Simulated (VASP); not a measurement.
# GaAs: single point with revPBE+D3(BJ)

**Experimental background.**

From “Evidence of valence band perturbations in GaAsN/GaAs(001): A combined variable-angle spectroscopic ellipsometry and modulated photoreflectance investigation”, 2008, arxiv:0805.2212, for a bulk crystal of GaAs at 300 K: band gap 1.418 ± 0.005 eV (direct).

GaAs:

```
As Ga
1.0
     0.00000    2.82515    2.82515
     2.82515    0.00000    2.82515
     2.82515    2.82515    0.00000
As Ga
1 1
Cartesian
  4.2377 4.2377 4.2377
  0.0000 0.0000 0.0000
```

```
Program             : VASP 6.6.1
Task                : single point
Functional          : revPBE
Dispersion          : D3(BJ)
Potentials or basis : VASP PAW PBE potentials, release 64 (As, Ga_d)
Cutoff              : 520 eV
k mesh              : 8 × 8 × 8
Occupations         : fermi-dirac, width 0.05 eV
Spin                : no spin polarisation
```

```
Pressure                   : 0.1 GPa
Band gap on the k mesh     : 0.63 eV, direct
Dispersion energy per atom : -0.624 eV
```

Levels at points of the mesh, in eV from the valence-band top:
| k point | band 5 | band 6 | band 7 | band 8 | band 9 | band 10 | band 11 | band 12 | band 13 | band 14 |
| --- | --- | --- | --- | --- | --- | --- | --- | --- | --- | --- |
| (0.00, 0.00, 0.00) | -14.73 | -12.71 | 0.00 | 0.00 | 0.00 | 0.63 | 3.75 | 3.75 | 3.75 | 7.74 |
| (0.50, 0.00, 0.00) | -14.73 | -10.94 | -6.62 | -1.14 | -1.14 | 1.07 | 4.66 | 4.66 | 7.88 | 10.53 |
| (0.50, 0.50, 0.00) | -14.72 | -10.20 | -6.80 | -2.68 | -2.68 | 1.53 | 1.71 | 10.22 | 10.22 | 11.10 |

Run time: 9.4 s on 1 thread of Intel(R) Xeon(R) 6975P-C (Granite Rapids), on a shared host, peak memory 0.18 GiB.

Measured gap of GaAs: 1.418 eV (direct; 300 K; “Evidence of valence band perturbations in GaAsN/GaAs(001): A combined variable-angle spectroscopic ellipsometry and modulated photoreflectance investigation”, 2008, arxiv:0805.2212). This calculation gives 0.63 eV (-0.79 eV). 3 values of this kind are on record (1.412 to 1.51 eV); this one was drawn at random among those near their median, those with a stated uncertainty first. Spin-orbit coupling on As, Ga is left out. The value is that of revPBE+D3(BJ) on a finite k mesh, which can miss the band edges, without temperature or zero-point motion. Semilocal functionals fall short of measured gaps as a rule.

Caveat: the PAW data sets were made with another functional, which shifts forces and pressure a little.
